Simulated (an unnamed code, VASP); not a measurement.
# Co (Cobalt) in two plane-wave programs, part 2 of 2

Wanted: the spread between two codes on one cell, functional and k mesh. The structure shown comes from an earlier run, which isn't shown and may have moved the atoms alone.

VASP 6.6.1 and the unnamed code.

So far: Set-up; the unnamed code: elastic constants, LDA.

**3. VASP: elastic constants, LDA**

Level of this step: LDA, spin-polarised from a ferromagnetic start; plane waves and PAW (Co) (VASP).

The same cell, functional (in two slightly different forms), mesh and smearing now go to VASP, with its own data sets.

Lines of VASP's logs that name or quote its potential files are left out.

Input file INCAR:

```
SYSTEM = Co
PREC = Accurate
ENCUT = 600
EDIFF = 1E-08
NELM = 200
ISMEAR = 1
SIGMA = 0.1
LREAL = .FALSE.
ALGO = Normal
GGA = PW92
NBANDS = 18
ISPIN = 2
MAGMOM = 1.57 1.57
LASPH = .TRUE.
LMAXMIX = 4
LORBIT = 11
LWAVE = .FALSE.
LCHARG = .FALSE.
ISIF = 3
IBRION = 6
NFREE = 2
POTIM = 0.015
NSW = 1
GGA_COMPAT = .FALSE.
KPAR = 2
```

Input file POSCAR:

```
Co
1.0
    2.4292996145      0.0000000000      0.0000000000
   -1.2146498072      2.1038351795      0.0000000000
    0.0000000000      0.0000000000      3.9183727220
Co
2
Direct
    0.3333333334      0.6666666668      0.2500000000
    0.6666666668      0.3333333334      0.7500000000
```

Input file KPOINTS:

```
Automatic mesh
0
Gamma
21 21 12
0 0 0
```

The projector-augmented-wave data sets are Co (LDA family, release 64).

The run is started by

```sh
$ mpirun -np 2 vasp_std
```

Numbers of over 12 decimals in the logs are rounded to 6 here.

The log of the run:

```text
[banner, memory and clock lines left out]
running    2 mpi-ranks, on    1 nodes
 distrk:  each k-point on    1 cores,    2 groups
 distr:  one band on    1 cores,    1 groups

 POSCAR found type information on POSCAR Co
 POSCAR found :  1 types and       2 ions
|                                                                             |
|               ----> ADVICE to this user running VASP <----                  |
|                                                                             |
|     You enforced a specific xc type in the INCAR file but a different       |
|     [... a line on the potential file left out ...]
|     I HOPE YOU KNOW WHAT YOU ARE DOING!                                     |
|                                                                             |

 LDA part: xc-table for (Slater(with rela. corr.)+PW92), standard interpolation
 POSCAR, INCAR and KPOINTS ok, starting setup
 FFT: planning ... GRIDC
 FFT: planning ... GRID_SOFT
 FFT: planning ... GRID
 WAVECAR not read
 entering main loop
       N       E                     dE             d eps       ncg     rms          rms(c)
DAV:   1     0.861949364657E+02    0.86195E+02   -0.88831E+03 25424   0.152E+03
DAV:   2    -0.146699649340E+02   -0.10086E+03   -0.91473E+02 24250   0.244E+02
DAV:   3    -0.185762688052E+02   -0.39063E+01   -0.37603E+01 26794   0.613E+01
DAV:   4    -0.186360484790E+02   -0.59780E-01   -0.59737E-01 30334   0.644E+00
DAV:   5    -0.186375947964E+02   -0.15463E-02   -0.15462E-02 27610   0.962E-01    0.164E+01
DAV:   6    -0.166712776497E+02    0.19663E+01   -0.86431E+00 25792   0.643E+01    0.769E+00
DAV:   7    -0.163236296568E+02    0.34765E+00   -0.13182E+00 28228   0.230E+01    0.408E+00
DAV:   8    -0.162998906089E+02    0.23739E-01   -0.13190E-02 33676   0.116E+00    0.209E+00
DAV:   9    -0.162832603348E+02    0.16630E-01   -0.19824E-03 40590   0.787E-01    0.695E-01
DAV:  10    -0.162834924222E+02   -0.23209E-03   -0.88671E-04 33226   0.508E-01    0.102E-01
DAV:  11    -0.162834785051E+02    0.13917E-04   -0.64837E-05 30640   0.128E-01    0.463E-02
DAV:  12    -0.162834695124E+02    0.89926E-05   -0.47290E-06 34648   0.285E-02    0.196E-02
DAV:  13    -0.162834686656E+02    0.84678E-06   -0.20188E-06 33836   0.198E-02    0.161E-02
DAV:  14    -0.162834691486E+02   -0.48300E-06   -0.42716E-07 32722   0.117E-02    0.102E-03
DAV:  15    -0.162834691520E+02   -0.33590E-08   -0.21057E-08 22616   0.159E-03
   1 F= -.16283469E+02 E0= -.16283564E+02  d E =0.284700E-03  mag=     3.0285
[... from here on, the cycles between the ionic steps are left out ...]
   2 F= -.16275036E+02 E0= -.16275124E+02  d E =0.262211E-03  mag=     3.0395
  10 F= -.16281823E+02 E0= -.16281918E+02  d E =0.284948E-03  mag=     3.0280
  11 F= -.16281823E+02 E0= -.16281918E+02  d E =0.284963E-03  mag=     3.0280
  12 F= -.16281822E+02 E0= -.16281918E+02  d E =0.287319E-03  mag=     3.0281
  13 F= -.16281822E+02 E0= -.16281918E+02  d E =0.287333E-03  mag=     3.0281
  14 F= -.16283103E+02 E0= -.16283184E+02  d E =0.243299E-03  mag=     3.0283
  15 F= -.16283103E+02 E0= -.16283184E+02  d E =0.243306E-03  mag=     3.0283
  16 F= -.16282438E+02 E0= -.16282531E+02  d E =0.278434E-03  mag=     3.0286
 Finite differences progress:
  Degree of freedom:   8/  8
  Displacement:        1/  2
  Total:              15/ 16
 bond charge predicted
       N       E                     dE             d eps       ncg     rms          rms(c)
DAV:   1    -0.162736713668E+02    0.87669E-02   -0.26605E+00 39774   0.985E+00    0.794E-01
DAV:   2    -0.162818313778E+02   -0.81600E-02   -0.51197E-02 42356   0.233E+00    0.401E-01
DAV:   3    -0.162827706798E+02   -0.93930E-03   -0.15135E-03 44784   0.299E-01    0.104E-01
DAV:   4    -0.162824592076E+02    0.31147E-03   -0.26592E-04 40220   0.118E-01    0.422E-02
DAV:   5    -0.162824385614E+02    0.20646E-04   -0.49799E-05 44658   0.501E-02    0.139E-02
DAV:   6    -0.162824386321E+02   -0.70688E-07   -0.28568E-06 41556   0.137E-02    0.358E-03
DAV:   7    -0.162824382980E+02    0.33410E-06   -0.59540E-07 48064   0.561E-03    0.169E-03
DAV:   8    -0.162824383018E+02   -0.38337E-08   -0.57277E-08 44798   0.230E-03
  17 F= -.16282438E+02 E0= -.16282531E+02  d E =0.278467E-03  mag=     3.0286
 Finite differences progress:
  Degree of freedom:   8/  8
  Displacement:        2/  2
  Total:              16/ 16
```

From OUTCAR (step 3):

```text
ion  position               nearest neighbor table
   1  0.333  0.667  0.250-   2 2.41   2 2.41   2 2.41   2 2.41   2 2.41   2 2.41
   2  0.667  0.333  0.750-   1 2.41   1 2.41   1 2.41   1 2.41   1 2.41   1 2.41

  LATTYP: Found a hexagonal cell.
 ALAT       =     2.4292996145
 C/A-ratio  =     1.6129639583

 Subroutine GETGRP returns: Found 24 space group operations
 (whereof 12 operations were pure point group operations)

The static configuration has the point symmetry D_3d.
 The point group associated with its full space group is D_6h.

 Found    336 irreducible k-points:

   k-points           NKPTS =    336   k-points in BZ     NKDIM =    336   number of bands    NBANDS=     18

   dimension x,y,z NGX =    20 NGY =   20 NGZ =   32
   dimension x,y,z NGXF=    40 NGYF=   40 NGZF=   64

   ENCUT  =  600.0 eV  44.10 Ry    6.64 a.u.   4.85  4.85  7.83*2*pi/ulx,y,z

   NELECT =      18.0000    total number of electrons

 k-points in reciprocal lattice and weights: Automatic mesh
   0.00000000  0.00000000  0.00000000       0.000
   0.04761905 -0.00000000  0.00000000       0.001
   0.09523810 -0.00000000  0.00000000       0.001
   0.14285714 -0.00000000  0.00000000       0.001
   0.19047619 -0.00000000  0.00000000       0.001
   0.23809524 -0.00000000  0.00000000       0.001
   0.28571429  0.00000000  0.00000000       0.001
   0.33333333 -0.00000000  0.00000000       0.001
   0.38095238 -0.00000000  0.00000000       0.001
[...]
16      33.8203      0.00000
    ...

 k-point     5 :       0.1905   -0.0000    0.0000
  band No.  band energies     occupation
    ...
      7       9.1387      1.00000
      8       9.1450      1.00000
      9       9.1845      1.00000
     10       9.4281      1.00000
     11      10.6812      1.00000
     12      14.5750      0.00000
     13      18.5223      0.00000
     14      27.2258      0.00000
     15      31.5622      0.00000
     16      33.3064      0.00000
    ...

 k-point     6 :       0.2381   -0.0000    0.0000
  band No.  band energies     occupation
    ...
      7       9.0194      1.00000
      8       9.4483      1.00000
      9       9.4686      1.00000
     10       9.6968      1.00000
     11      10.7219      1.00000
     12      15.6754      0.00000
     13      18.6633      0.00000
     14      25.0725      0.00000
     15      30.3153      0.00000
     16      32.5806      0.00000
    ...

 spin component 2
 k-point     1 :       0.0000    0.0000    0.0000
  band No.  band energies     occupation
    ...
      5       9.9424      1.00000
      6      10.3545      1.00000
      7      10.3545      1.00000
      8      10.8110      1.00023
      9      10.8110      1.00023
     10      11.2036     -0.03245
     11      12.1895     -0.00000
     12      12.1895     -0.00000
     13      19.2917      0.00000
     14      33.7697      0.00000
    ...

 k-point     2 :       0.0476   -0.0000    0.0000
  band No.  band energies     occupation
    ...
      6      10.3277      1.00000
      7      10.3948      1.00000
      8      10.7096      1.00000
      9      10.7798      1.00004
     10      10.8804      1.00502
     11      12.2039     -0.00000
     12      12.6635     -0.00000
     13      19.2968      0.00000
     14      33.3840      0.00000
     15      35.7176      0.00000
    ...

 k-point     3 :       0.0952   -0.0000    0.0000
  band No.  band energies     occupation
    ...
      6      10.1967      1.00000
      7      10.2934      1.00000
      8      10.5116      1.00000
      9      10.6947      1.00000
     10      10.7608      1.00001
     11      12.2417     -0.00000
     12      13.4935      0.00000
     13      19.3144      0.00000
     14      31.9608      0.00000
     15      34.6417      0.00000
    ...

 k-point     4 :       0.1429   -0.0000    0.0000
  band No.  band energies     occupation
    ...
      6      10.3405      1.00000
      7      10.4475      1.00000
      8      10.5569      1.00000
      9      10.6597      1.00000
     10      10.7126      1.00000
     11      12.2914     -0.00000
     12      14.4295      0.00000
     13      19.3504      0.00000
     14      29.8974      0.00000
     15      33.3553      0.00000
    ...

  Total       -0.1354156     -0.1354156     -0.1448471     -0.0000000      0.0000000      0.0000000
  in kB      -10.8337994    -10.8337994    -11.5883527     -0.0000000      0.0000000      0.0000000
  external PRESSURE =     -11.0853172 kB  Pullay stress =       0.0000000 kB

  energy-cutoff  :      600.00
  volume of cell :       20.03
      direct lattice vectors                 reciprocal lattice vectors
     2.429299615  0.000000000  0.000000000     0.411641279  0.237661203  0.000000000
    -1.214649807  2.103835179  0.000000000     0.000000000  0.475322406  0.000000000
     0.000000000  0.000000000  3.918372722     0.000000000  0.000000000  0.255207983

 POSITION                                       TOTAL-FORCE (eV/Angst)
 -----------------------------------------------------------------------------------
      0.00000      1.40256      0.96459        -0.000000     -0.000000      0.137559
      1.21465      0.70128      2.93878         0.000000      0.000000     -0.137559
 -----------------------------------------------------------------------------------
    total drift:                                0.000000      0.000000     -0.000601

  FREE ENERGIE OF THE ION-ELECTRON SYSTEM (eV)
  ---------------------------------------------------
  free  energy   TOTEN  =       -16.2824383018 eV

  energy  without entropy=      -16.2827167684  energy(sigma->0) =      -16.28253112

  SYMMETRIZED ELASTIC MODULI (kBar)
 Direction    XX          YY          ZZ          XY          YZ          ZX
 --------------------------------------------------------------------------------
 XX        4762.6530   1887.8741   1519.3516      0.0000      0.0000     -0.0000
 YY        1887.8741   4762.6530   1519.3516      0.0000     -0.0000     -0.0000
 ZZ        1519.3516   1519.3516   5025.8654      0.0000      0.0000      0.0000
 XY           0.0000      0.0000      0.0000   1437.3894      0.0000     -0.0000
 YZ           0.0000     -0.0000      0.0000      0.0000   1172.4089      0.0000
 ZX           0.0000     -0.0000      0.0000     -0.0000      0.0000   1172.4090
 --------------------------------------------------------------------------------

 Eigenvectors and eigenvalues of the dynamical matrix
 ----------------------------------------------------

   1 f  =    8.721019 THz    54.795780 2PiTHz  290.901888 cm-1    36.067221 meV
             X         Y         Z           dx          dy          dz
      0.000000  1.402557  0.979593     0.000000    0.000000   -0.707107
      1.214650  0.701278  2.938780    -0.000000    0.000000    0.707107

   2 f  =    5.190733 THz    32.614335 2PiTHz  173.144205 cm-1    21.467136 meV
             X         Y         Z           dx          dy          dz
      0.000000  1.402557  0.979593     0.665598    0.238703    0.000000
      1.214650  0.701278  2.938780    -0.665598   -0.238703    0.000000

   3 f  =    5.190733 THz    32.614335 2PiTHz  173.144205 cm-1    21.467136 meV
             X         Y         Z           dx          dy          dz
      0.000000  1.402557  0.979593     0.238703   -0.665598   -0.000000
      1.214650  0.701278  2.938780    -0.238703    0.665598    0.000000

   4 f  =    0.000000 THz     0.000000 2PiTHz    0.000002 cm-1     0.000000 meV
             X         Y         Z           dx          dy          dz
      0.000000  1.402557  0.979593     0.684417    0.177689    0.000000
      1.214650  0.701278  2.938780     0.684417    0.177689    0.000000

   5 f  =    0.000000 THz     0.000000 2PiTHz    0.000000 cm-1     0.000000 meV
             X         Y         Z           dx          dy          dz
      0.000000  1.402557  0.979593    -0.000000   -0.000000    0.707107
      1.214650  0.701278  2.938780     0.000000    0.000000    0.707107

   6 f/i=    0.000000 THz     0.000001 2PiTHz    0.000004 cm-1     0.000000 meV
             X         Y         Z           dx          dy          dz
      0.000000  1.402557  0.979593     0.177689   -0.684417   -0.000000
      1.214650  0.701278  2.938780     0.177689   -0.684417    0.000000

 ELASTIC MODULI CONTR FROM IONIC RELAXATION (kBar)
 Direction    XX          YY          ZZ          XY          YZ          ZX
 --------------------------------------------------------------------------------
 XX        -187.2660    187.2660     -0.0000     -0.0000      0.0000     -0.0000
 YY         187.2660   -187.2660      0.0000     -0.0000      0.0000     -0.0000
 ZZ          -0.0000      0.0000     -0.0000     -0.0000     -0.0000      0.0000
 XY          -0.0000     -0.0000     -0.0000   -187.2660     -0.0000      0.0000
 YZ           0.0000      0.0000     -0.0000     -0.0000     -0.0000      0.0000
 ZX          -0.0000     -0.0000      0.0000      0.0000      0.0000     -0.0000
 --------------------------------------------------------------------------------

 TOTAL ELASTIC MODULI (kBar)
 Direction    XX          YY          ZZ          XY          YZ          ZX
 --------------------------------------------------------------------------------
 XX        4575.3869   2075.1401   1519.3516      0.0000      0.0000     -0.0000
 YY        2075.1401   4575.3869   1519.3516      0.0000     -0.0000     -0.0000
 ZZ        1519.3516   1519.3516   5025.8654      0.0000     -0.0000      0.0000
 XY           0.0000      0.0000      0.0000   1250.1234      0.0000     -0.0000
 YZ           0.0000     -0.0000     -0.0000      0.0000   1172.4089      0.0000
 ZX          -0.0000     -0.0000      0.0000     -0.0000      0.0000   1172.4090
 --------------------------------------------------------------------------------

 total charge
# of ion       s       p       d       tot
------------------------------------------
    1        0.523   0.589   7.338   8.450
    2        0.523   0.589   7.338   8.450
--------------------------------------------------
tot          1.047   1.178  14.676  16.901

 magnetization (x)
# of ion       s       p       d       tot
------------------------------------------
    1       -0.014  -0.042   1.564   1.508
    2       -0.014  -0.042   1.564   1.508
--------------------------------------------------
tot         -0.028  -0.083   3.128   3.017

[... 2 further parts left out ...]
```

The magnetic state follows from one typed start and may not be the lowest.

Levels, forces or a CONTCAR printed for this step are those of its last displaced cell, not of the structure at rest.

**4. Side by side**

Known differences besides the potentials themselves: VASP starts from the moments at which the unnamed code ended; the data sets hold 34 valence electrons in the unnamed code (on its default PAW (the set named soft_2) files) and 18 in VASP; the cutoff is 420 eV in the unnamed code and 600 eV in VASP; VASP's log shows a relativistic correction to its local exchange, the unnamed code's none; VASP takes each elastic constant from one size of strain, the unnamed code from those that its log lists. Total energies have different zeros and are not compared.

The two programs side by side:

```
 quantity  unnamed  VASP  difference
C11 (GPa)   470.0  457.5     +2.72 %
C22 (GPa)   470.0  457.5     +2.72 %
C33 (GPa)   521.0  502.6     +3.66 %
C12 (GPa)   210.5  207.5     +1.44 %
C13 (GPa)   152.9  151.9     +0.64 %
C23 (GPa)   152.9  151.9     +0.64 %
C44 (GPa)   122.0  117.2     +4.06 %
C55 (GPa)   122.0  117.2     +4.06 %
C66 (GPa)   129.8  125.0     +3.79 %
```

**5. Results**

```yaml
difference_in_c44_elastic_constants_lda: 4.1 %
```

What this shows: The difference in C44 is 4.1 % (elastic constants, LDA), within the 5 % picked in this series as the mark of a large difference. The data sets hold unlike numbers of valence electrons (34 in the unnamed code and 18 in VASP), so part of the differences may come from the potentials. Such differences can come from data sets, numerical settings and the points named under the comparisons, not from the functional's error against experiment.

[Lines on the potential files, build, host, timing and source positions are cut from VASP's logs without a mark.]

[Logs are printed without paths, hosts, clocks, repeated set-up lines and the standing remarks that a program may print on its own settings, such as how far it seeks lower states.]

[Hosts, paths, dates, database ids (printed as entryN), source tags and the programs' standing remarks are cut or masked in the printed files.]

[VASP runs that did not converge can be left out without a line of their own.]
